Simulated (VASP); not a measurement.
# NbReMo (Fmm2) in VASP: a series of runs

Runs on NbReMo. Level: PBEsol. Tasks: single point, relaxation of cell and atoms.

Everything below comes from runs of VASP 6.6.1. Logs are shortened: lines on timing, memory, paths and dates and some standing lists are left out, and cuts for length are marked.

### 1 The cell of the first run

Symmetry: Fmm2, No. 42, orthorhombic system. Conventional cell: a = 3.139 Å, b = 4.475 Å, c = 13.414 Å, α = 90.00°, β = 90.00°, γ = 90.00°. Nb (site symmetry mm2) has 6 Nb at 2.73 to 3.14 Å and 4 Re at 2.74 to 3.17 Å and 4 Mo at 2.78 to 3.21 Å within 3.6 Å. Re (site symmetry mm2) has 4 Mo at 2.67 to 3.11 Å and 6 Re at 2.73 to 3.14 Å and 4 Nb at 2.74 to 3.17 Å within 3.5 Å. Mo (site symmetry mm2) has 4 Re at 2.67 to 3.11 Å and 6 Mo at 2.73 to 3.14 Å and 4 Nb at 2.78 to 3.21 Å within 3.5 Å.

### 2 Single point, PBEsol

INCAR reads:

```
SYSTEM = NbReMo
PREC = Accurate
ENCUT = 520
EDIFF = 1E-7
ISMEAR = 0
SIGMA = 0.1
LREAL = .False.
LASPH = .True.
NELM = 100
ALGO = Normal
ISIF = 2
LWAVE = .False.
LCHARG = .False.
GGA = PS
NBANDS = 24
```

KPOINTS reads:

```
Automatic mesh
0
Gamma
  16 16 16
  0 0 0
```

POSCAR reads:

```
NbReMo
1.0
    0.0000000000      2.2375975912      6.7068750824
    1.5693949276      0.0000000000      6.7068750824
    1.5693949276      2.2375975912      0.0000000000
Nb Re Mo
1 1 1
Direct
    0.3321110527      0.3321110527      0.6678889473
    0.6642973923      0.6642973923      0.3357026077
    0.0035895551      0.0035895551      0.9964104449
```

Potentials or basis: VASP PAW PBE potentials, release 64 (Nb_sv, Re, Mo_sv).

On the command line:

```bash
> cat potpaw_PBE.64/Nb_sv/POTCAR potpaw_PBE.64/Re/POTCAR potpaw_PBE.64/Mo_sv/POTCAR > POTCAR
> mpirun -np 1 vasp_std > vasp.out
```

OUTCAR:

```text
SYSTEM = NbReMo
   PREC = Accurate
   ENCUT = 520
   EDIFF = 1E-7
   ISMEAR = 0
   LREAL = .False.
   LASPH = .True.
   NELM = 100
   ISIF = 2
   GGA = PS

 ion  position               nearest neighbor table
   1  0.332  0.332  0.668-   2 2.74   2 2.74   3 2.78   3 2.78   2 3.17   2 3.17   3 3.21   3 3.21

   2  0.664  0.664  0.336-   3 2.67   3 2.67   1 2.74   1 2.74   3 3.11   3 3.11   1 3.17   1 3.17

   3  0.004  0.004  0.996-   2 2.67   2 2.67   1 2.78   1 2.78   2 3.11   2 3.11   1 3.21   1 3.21

  LATTYP: Found a face centered orthorhombic cell.
 ALAT       =     3.1387898552
 B/A-ratio  =     1.4257708827
 C/A-ratio  =     4.2735419648

  Lattice vectors:

 A1 = (   0.0000000000,   2.2375975912,   6.7068750824)
 A2 = (   1.5693949276,   0.0000000000,   6.7068750824)
 A3 = (   1.5693949276,   2.2375975912,   0.0000000000)

Analysis of symmetry for initial positions (statically):
=====================================================================
 Subroutine PRICEL returns:
 Original cell was already a primitive cell.

 Routine SETGRP: Setting up the symmetry group for a
 face centered orthorhombic supercell.

 Subroutine GETGRP returns: Found  4 space group operations
 (whereof  4 operations were pure point group operations)
 out of a pool of  8 trial point group operations.

The static configuration has the point symmetry C_2v.

Analysis of symmetry for dynamics (positions and initial velocities):
=====================================================================
 Subroutine PRICEL returns:
 Original cell was already a primitive cell.

 Routine SETGRP: Setting up the symmetry group for a
 face centered orthorhombic supercell.

 Subroutine GETGRP returns: Found  4 space group operations
 (whereof  4 operations were pure point group operations)
 out of a pool of  8 trial point group operations.

The dynamic configuration has the point symmetry C_2v.

 Subroutine INISYM returns: Found  4 space group operations
 (whereof  4 operations are pure point group operations),
 and found     1 'primitive' translations

----------------------------------------------------------------------------------------

                                     Primitive cell

  volume of cell :      47.1047

  direct lattice vectors                    reciprocal lattice vectors
     0.000000000  2.237597591  6.706875082    -0.318594123  0.223453941  0.074550367
     1.569394928  0.000000000  6.706875082     0.318594123 -0.223453941  0.074550367
     1.569394928  2.237597591  0.000000000     0.318594123  0.223453941 -0.074550367

  length of vectors
     7.070291108  6.888045718  2.733101429     0.396221700  0.396221700  0.396221700

  position of ions in fractional coordinates (direct lattice)
     0.332111053  0.332111053  0.667888947
     0.664297392  0.664297392  0.335702608
     0.003589555  0.003589555  0.996410445

  ion indices of the primitive-cell ions
   primitive index   ion index
                 1           1
                 2           2
                 3           3

----------------------------------------------------------------------------------------

 KPOINTS: Automatic mesh

Automatic generation of k-mesh.
 Grid dimensions read from file:
 generate k-points for:   16   16   16

 Generating k-lattice:

  Cartesian coordinates                     Fractional coordinates (reciprocal lattice)
    -0.019912133  0.013965871  0.004659398     0.062500000  0.000000000  0.000000000
     0.019912133 -0.013965871  0.004659398     0.000000000  0.062500000 -0.000000000
     0.019912133  0.013965871 -0.004659398     0.000000000 -0.000000000  0.062500000

  Length of vectors
     0.024763856  0.024763856  0.024763856

  Shift w.r.t. Gamma in fractional coordinates (k-lattice)
     0.000000000  0.000000000  0.000000000

 Subroutine IBZKPT returns following result:
 ===========================================

 Found    621 irreducible k-points:

 Following reciprocal coordinates:
            Coordinates               Weight
  0.000000  0.000000  0.000000      1.000000
  0.062500 -0.000000  0.000000      8.000000
  0.125000 -0.000000  0.000000      8.000000
  0.187500  0.000000  0.000000      8.000000
  0.250000 -0.000000  0.000000      8.000000
  0.312500  0.000000  0.000000      8.000000
[... 16 lines left out ...]
 -0.125000  0.062500 -0.000000      8.000000
 -0.062500  0.062500  0.000000      4.000000
 [... further k-points ...]
   k-points           NKPTS =    621   k-points in BZ     NKDIM =    621   number of bands    NBANDS=     24
   number of dos      NEDOS =    301   number of ions     NIONS =      3
   total plane-waves  NPLWV =  58320
   dimension x,y,z NGX =    54 NGY =   54 NGZ =   20
   dimension x,y,z NGXF=   108 NGYF=  108 NGZF=   40
   ions per type =               1   1   1
   NGX,Y,Z   is equivalent  to a cutoff of  12.70, 13.03, 12.17 a.u.
   NGXF,Y,Z  is equivalent  to a cutoff of  25.39, 26.07, 24.33 a.u.
 SYSTEM =  NbReMo
   PREC   = accura    normal or accurate (medium, high low for compatibility)
   ISTART =      0    job   : 0-new  1-cont  2-samecut
   ICHARG =      2    charge: 1-file 2-atom 10-const
   ISPIN  =      1    spin polarized calculation?
   LNONCOLLINEAR =      F non collinear calculations
   LSORBIT =      F    spin-orbit coupling
   LASPH  =      T    aspherical Exc in radial PAW
   ENCUT  =  520.0 eV  38.22 Ry    6.18 a.u.  13.15 12.81  5.08*2*pi/ulx,y,z
   NELM   =    100;   NELMIN=  2; NELMDL= -5     # of ELM steps
   EDIFF  = 0.1E-06   stopping-criterion for ELM
   LREAL  =      F    real-space projection
   EDIFFG = 0.1E-05   stopping-criterion for IOM
   NSW    =      0    number of steps for IOM
   IBRION =     -1    ionic relax: 0-MD 1-quasi-New 2-CG
   NFREE  =      0    steps in history (QN), initial steepest desc. (CG)
   ISIF   =      2    stress and relaxation
   ISYM   =      2    0-nonsym 1-usesym 2-fastsym
   POTIM  = 0.5000    time-step for ionic-motion
   TEBEG  =    0.0;   TEEND  =   0.0 temperature during run
   PSTRESS=    0.0 pullay stress
   NELECT =      34.0000    total number of electrons
   NUPDOWN=      -1.0000    fix difference up-down
   EMIN   =  10.00;   EMAX   =-10.00  energy-range for DOS
   EFERMI =   0.00;   METHOD = LEGACY
   ISMEAR =     0;   SIGMA  =   0.10  broadening in eV -4-tet -1-fermi 0-gaus
   EFERMI_NEDOS =   21; number of points for ismear=-14 and -15
   IALGO  =     38    algorithm
   IMIX   =      4    mixing-type and parameters
     AMIX     =   0.40;   BMIX     =  1.00
     AMIX_MAG =   1.60;   BMIX_MAG =  1.00
  volume/ion in A,a.u.               =      15.70       105.96
  Fermi-wavevector in a.u.,A,eV,Ry     =   1.468519  2.775099 29.341629  2.156549
  Thomas-Fermi vector in A             =   2.584007
   LORBIT       =      0    0 simple, 1 ext, 2 COOP (PROOUT), +10 PAW based schemes
   GGA     = PS    functional components
   LHFCALC =     F    Hartree Fock is set to
   AEXX    =    0.0000 exact exchange contribution
   IVDW    =     0    specifies the selected vdW correction
   LEPSILON=     F    determine dielectric tensor
   LRPA    =     F    only Hartree local field effects (RPA)
 non-spin polarized calculation
 Gauss-broadening in eV      SIGMA  =   0.10
  energy-cutoff  :      520.00
  volume of cell :       47.10
 maximum number of plane-waves:      1292
 NGX is ok and might be reduce to    54
   NGX = 27   NGY = 25   NGZ = 11

 number of electron      34.0000001 magnetization

 Free energy of the ion-electron system (eV)
  ---------------------------------------------------
  ext. energy  EPLUGINS =         0.00000000
  ---------------------------------------------------
  free energy    TOTEN  =       -36.29687840 eV

  energy without entropy =      -36.28854012  energy(sigma->0) =      -36.29270926

 E-fermi :  11.1893     XC(G=0): -13.4460

 val. band max:       11.1854903531   @ k =   0.3750   0.0625   0.3125
 cond. band min:      11.1984289163   @ k =  -0.1250   0.1250   0.0625
 fundamental gap:      0.0129385631
 Fermi energy:        11.1893041522

 k-point     1 :       0.0000    0.0000    0.0000
  band No.  band energies     occupation
      1     -49.8530      2.00000
      2     -43.4401      2.00000
      3     -24.0418      2.00000
      4     -23.5096      2.00000
      5     -23.2891      2.00000
      6     -19.6033      2.00000
[... 16 lines left out ...]
     23      13.7835      0.00000
     24      14.0058      0.00000

 k-point     2 :       0.0625   -0.0000    0.0000
  band No.  band energies     occupation
      1     -49.8480      2.00000
      2     -43.4323      2.00000
      3     -24.0361      2.00000
      4     -23.5318      2.00000
      5     -23.3103      2.00000
      6     -19.5963      2.00000
[... 16 lines left out ...]
     23      13.9031      0.00000
     24      14.1275      0.00000

 k-point     3 :       0.1250   -0.0000    0.0000
  band No.  band energies     occupation
      1     -49.8338      2.00000
      2     -43.4099      2.00000
      3     -24.0198      2.00000
      4     -23.6118      2.00000
      5     -23.3524      2.00000
      6     -19.5763      2.00000
[... 16 lines left out ...]
     23      14.0287      0.00000
     24      14.6041      0.00000

 k-point     4 :       0.1875    0.0000    0.0000
  band No.  band energies     occupation
      1     -49.8124      2.00000
      2     -43.3763      2.00000
      3     -23.9957      2.00000
      4     -23.7590      2.00000
      5     -23.3850      2.00000
      6     -19.5462      2.00000
[... 16 lines left out ...]
     23      14.1522      0.00000
     24      14.6608      0.00000

 k-point     5 :       0.2500   -0.0000    0.0000
  band No.  band energies     occupation
      1     -49.7870      2.00000
      2     -43.3362      2.00000
      3     -23.9685      2.00000
      4     -23.9449      2.00000
      5     -23.4061      2.00000
      6     -19.5212      2.00000
[... 16 lines left out ...]
     23      14.3846      0.00000
     24      14.5816      0.00000

 k-point     6 :       0.3125    0.0000    0.0000
  band No.  band energies     occupation
      1     -49.7614      2.00000
      2     -43.2957      2.00000
      3     -24.1349      2.00000
      4     -23.9395      2.00000
      5     -23.4208      2.00000
      6     -19.7835      2.00000
[... 16 lines left out ...]
     23      14.4811      0.00000
     24      14.7963      0.00000
[... 379 lines left out ...]
 k-point    21 :      -0.2500    0.0625    0.0000
  band No.  band energies     occupation
      1     -49.7614      2.00000
      2     -43.2957      2.00000
      3     -24.1348      2.00000
      4     -23.9394      2.00000
      5     -23.4208      2.00000
      6     -19.7837      2.00000
[... 16 lines left out ...]
     23      14.5024      0.00000
     24      14.8157      0.00000

 k-point    22 :      -0.1875    0.0625    0.0000
  band No.  band energies     occupation
      1     -49.7870      2.00000
      2     -43.3362      2.00000
      3     -23.9685      2.00000
      4     -23.9448      2.00000
      5     -23.4061      2.00000
      6     -19.5213      2.00000
[... 16 lines left out ...]
     23      14.4050      0.00000
     24      14.5815      0.00000

 k-point    23 :      -0.1250    0.0625   -0.0000
  band No.  band energies     occupation
      1     -49.8124      2.00000
      2     -43.3763      2.00000
      3     -23.9958      2.00000
      4     -23.7590      2.00000
      5     -23.3850      2.00000
      6     -19.5461      2.00000
[... 16 lines left out ...]
     23      14.1660      0.00000
     24      14.6546      0.00000

 k-point    24 :      -0.0625    0.0625    0.0000
  band No.  band energies     occupation
      1     -49.8338      2.00000
      2     -43.4099      2.00000
      3     -24.0199      2.00000
      4     -23.6118      2.00000
      5     -23.3524      2.00000
      6     -19.5761      2.00000
[... 16 lines left out ...]
     23      14.0363      0.00000
     24      14.7124      0.00000

 [... further k-points ...]

------------------------ aborting loop because EDIFF is reached ----------------------------------------

  FORCE on cell =-STRESS in cart. coord.  units (eV):
  Direction    XX          YY          ZZ          XY          YZ          ZX
  --------------------------------------------------------------------------------------
  -------------------------------------------------------------------------------------
  Total       -0.0249951     -0.0220006     -0.0101079      0.0000000      0.0000000      0.0000000
  in kB       -0.8501591     -0.7483095     -0.3437995      0.0000000      0.0000000      0.0000000
  external PRESSURE =      -0.6474227 kB  Pullay stress =       0.0000000 kB

 VOLUME and BASIS-vectors are now :
 -----------------------------------------------------------------------------
  energy-cutoff  :      520.00
  volume of cell :       47.10
      direct lattice vectors                 reciprocal lattice vectors
     0.000000000  2.237597591  6.706875082    -0.318594123  0.223453941  0.074550367
     1.569394928  0.000000000  6.706875082     0.318594123 -0.223453941  0.074550367
     1.569394928  2.237597591  0.000000000     0.318594123  0.223453941 -0.074550367

 POSITION                                       TOTAL-FORCE (eV/Angst)
 -----------------------------------------------------------------------------------
      1.56939      2.23760      4.45485         0.000000      0.000000     -0.011152
      1.56939      2.23760      8.91072         0.000000      0.000000      0.033166
      1.56939      2.23760      0.04815         0.000000      0.000000     -0.022014
 -----------------------------------------------------------------------------------
    total drift:                               -0.000021     -0.000013      0.000604

  FREE ENERGIE OF THE ION-ELECTRON SYSTEM (eV)
  ---------------------------------------------------
  free  energy   TOTEN  =       -36.2968784046 eV

  energy  without entropy=      -36.2885401209  energy(sigma->0) =      -36.29270926
```

Wall time 14 min (1 thread of Intel Xeon 6975P-C (Granite Rapids), shared host); peak memory 0.85 GiB.

What came out:

```
Free energy            : -36.2969 eV
Pressure               : -0.1 GPa
Largest force          : 0.033 eV/Å
Band gap on the k mesh : zero (bands 17 and 18 overlap by 2.52 eV)
```

Forces in eV/Å, atoms in the order of the input:
```
Nb   0.000  0.000 -0.011
Re   0.000  0.000  0.033
Mo   0.000  0.000 -0.022
```

Levels at points of the mesh, in eV from the Fermi level:
```tsv
k point	band 13	band 14	band 15	band 16	band 17	band 18	band 19	band 20	band 21	band 22
(0.00, 0.00, 0.00)	-2.50	-1.55	-1.49	-1.17	-0.96	-0.71	0.92	1.13	1.49	1.86
(0.50, 0.00, 0.00)	-3.35	-2.72	-1.23	-0.98	0.90	1.35	1.48	1.84	2.52	3.04
(0.50, 0.50, 0.00)	-2.16	-1.90	-1.23	-1.21	-0.97	0.36	0.64	1.11	1.20	1.40
(0.50, 0.00, 0.50)	-4.26	-3.61	1.01	1.02	1.25	1.58	1.65	2.54	2.65	3.70
(0.00, 0.50, 0.50)	-2.91	-2.05	-1.83	-1.50	-0.13	0.78	3.69	4.44	4.55	4.58
```

Caveat: the PAW data sets were made with another functional, which shifts forces and pressure a little; spin-orbit coupling is left out, which moves the levels of the heavy elements.

### 3 Single point, PBEsol

This run uses another cell than the first one, of 16.36 Å³/atom.

INCAR reads:

```
ALGO     = Normal         # electronic algorithm
EDIFF    = 1E-7           # SCF threshold, eV
ENCUT    = 520            # plane-wave cutoff, eV
GGA      = PS             # functional
ISIF     = 2              # what is computed and relaxed
ISMEAR   = 0              # smearing method
LASPH    = T              # aspherical terms in the spheres
LCHARG   = T              # write CHGCAR
LELF     = T              # ELF
LREAL    = F              # projectors in reciprocal space
LVHAR    = T            
LWAVE    = F              # write WAVECAR
NBANDS   = 24             # bands
NELM     = 100            # most SCF steps
PREC     = Accurate       # precision mode
SIGMA    = 0.1            # smearing width, eV
```

KPOINTS reads:

```
k-points
0
Gamma
  8 8 8
```

POSCAR reads:

```
NbReMo
1.0
    0.0000000000      2.2672610000      6.7804360000
    1.5966540000      0.0000000000      6.7804360000
    1.5966540000      2.2672610000      0.0000000000
Nb Re Mo
1 1 1
Direct
    0.3321510000      0.3321510000      0.6678490000
    0.6642960000      0.6642960000      0.3357040000
    0.0035510000      0.0035510000      0.9964490000
```

Potentials or basis: VASP PAW PBE potentials, release 64 (Nb_sv, Re, Mo_sv).

On the command line:

```bash
> cat potpaw_PBE.64/Nb_sv/POTCAR potpaw_PBE.64/Re/POTCAR potpaw_PBE.64/Mo_sv/POTCAR > POTCAR
> mpirun -np 1 vasp_std > vasp.out
```

It took 2.7 min on 1 thread of Intel Xeon 6975P-C (Granite Rapids), shared host; peak memory 0.32 GiB.

It converged, with:

| Item | Value |
| --- | --- |
| Free energy | -36.2198 eV |
| Pressure | -10.7 GPa |
| Largest force | 0.165 eV/Å |
| Band gap on the k mesh | zero (bands 17 and 18 overlap by 2.10 eV) |

Forces on the atoms (eV/Å):
```
Nb   0.000  0.000 -0.086
Re   0.000  0.000 -0.080
Mo   0.000  0.000  0.165
```

Stress tensor (GPa, compression positive):
```
-11.20   0.00   0.00
  0.00 -10.41   0.00
  0.00   0.00 -10.59
```

Levels at points of the mesh, in eV from the Fermi level:
| k point | band 14 | band 15 | band 16 | band 17 | band 18 | band 19 | band 20 | band 21 |
| --- | --- | --- | --- | --- | --- | --- | --- | --- |
| (0.00, 0.00, 0.00) | -1.42 | -1.31 | -1.09 | -0.81 | -0.60 | 0.98 | 1.13 | 1.54 |
| (0.50, 0.00, 0.00) | -2.46 | -1.15 | -0.91 | 0.91 | 1.32 | 1.40 | 1.80 | 2.42 |
| (0.50, 0.50, 0.00) | -1.69 | -1.07 | -1.01 | -0.87 | 0.47 | 0.66 | 1.11 | 1.26 |
| (0.50, 0.00, 0.50) | -3.37 | 1.01 | 1.03 | 1.23 | 1.60 | 1.64 | 2.53 | 2.64 |
| (0.00, 0.50, 0.50) | -1.86 | -1.66 | -1.37 | -0.02 | 0.87 | 3.54 | 4.26 | 4.36 |

Caveat: the cell stands under tension; the PAW data sets were made with another functional, which shifts forces and pressure a little; spin-orbit coupling is left out, which moves the levels of the heavy elements.

[end of part 1 of 2]

The gap in the log of VASP goes by the Fermi energy; the results here count the filled bands.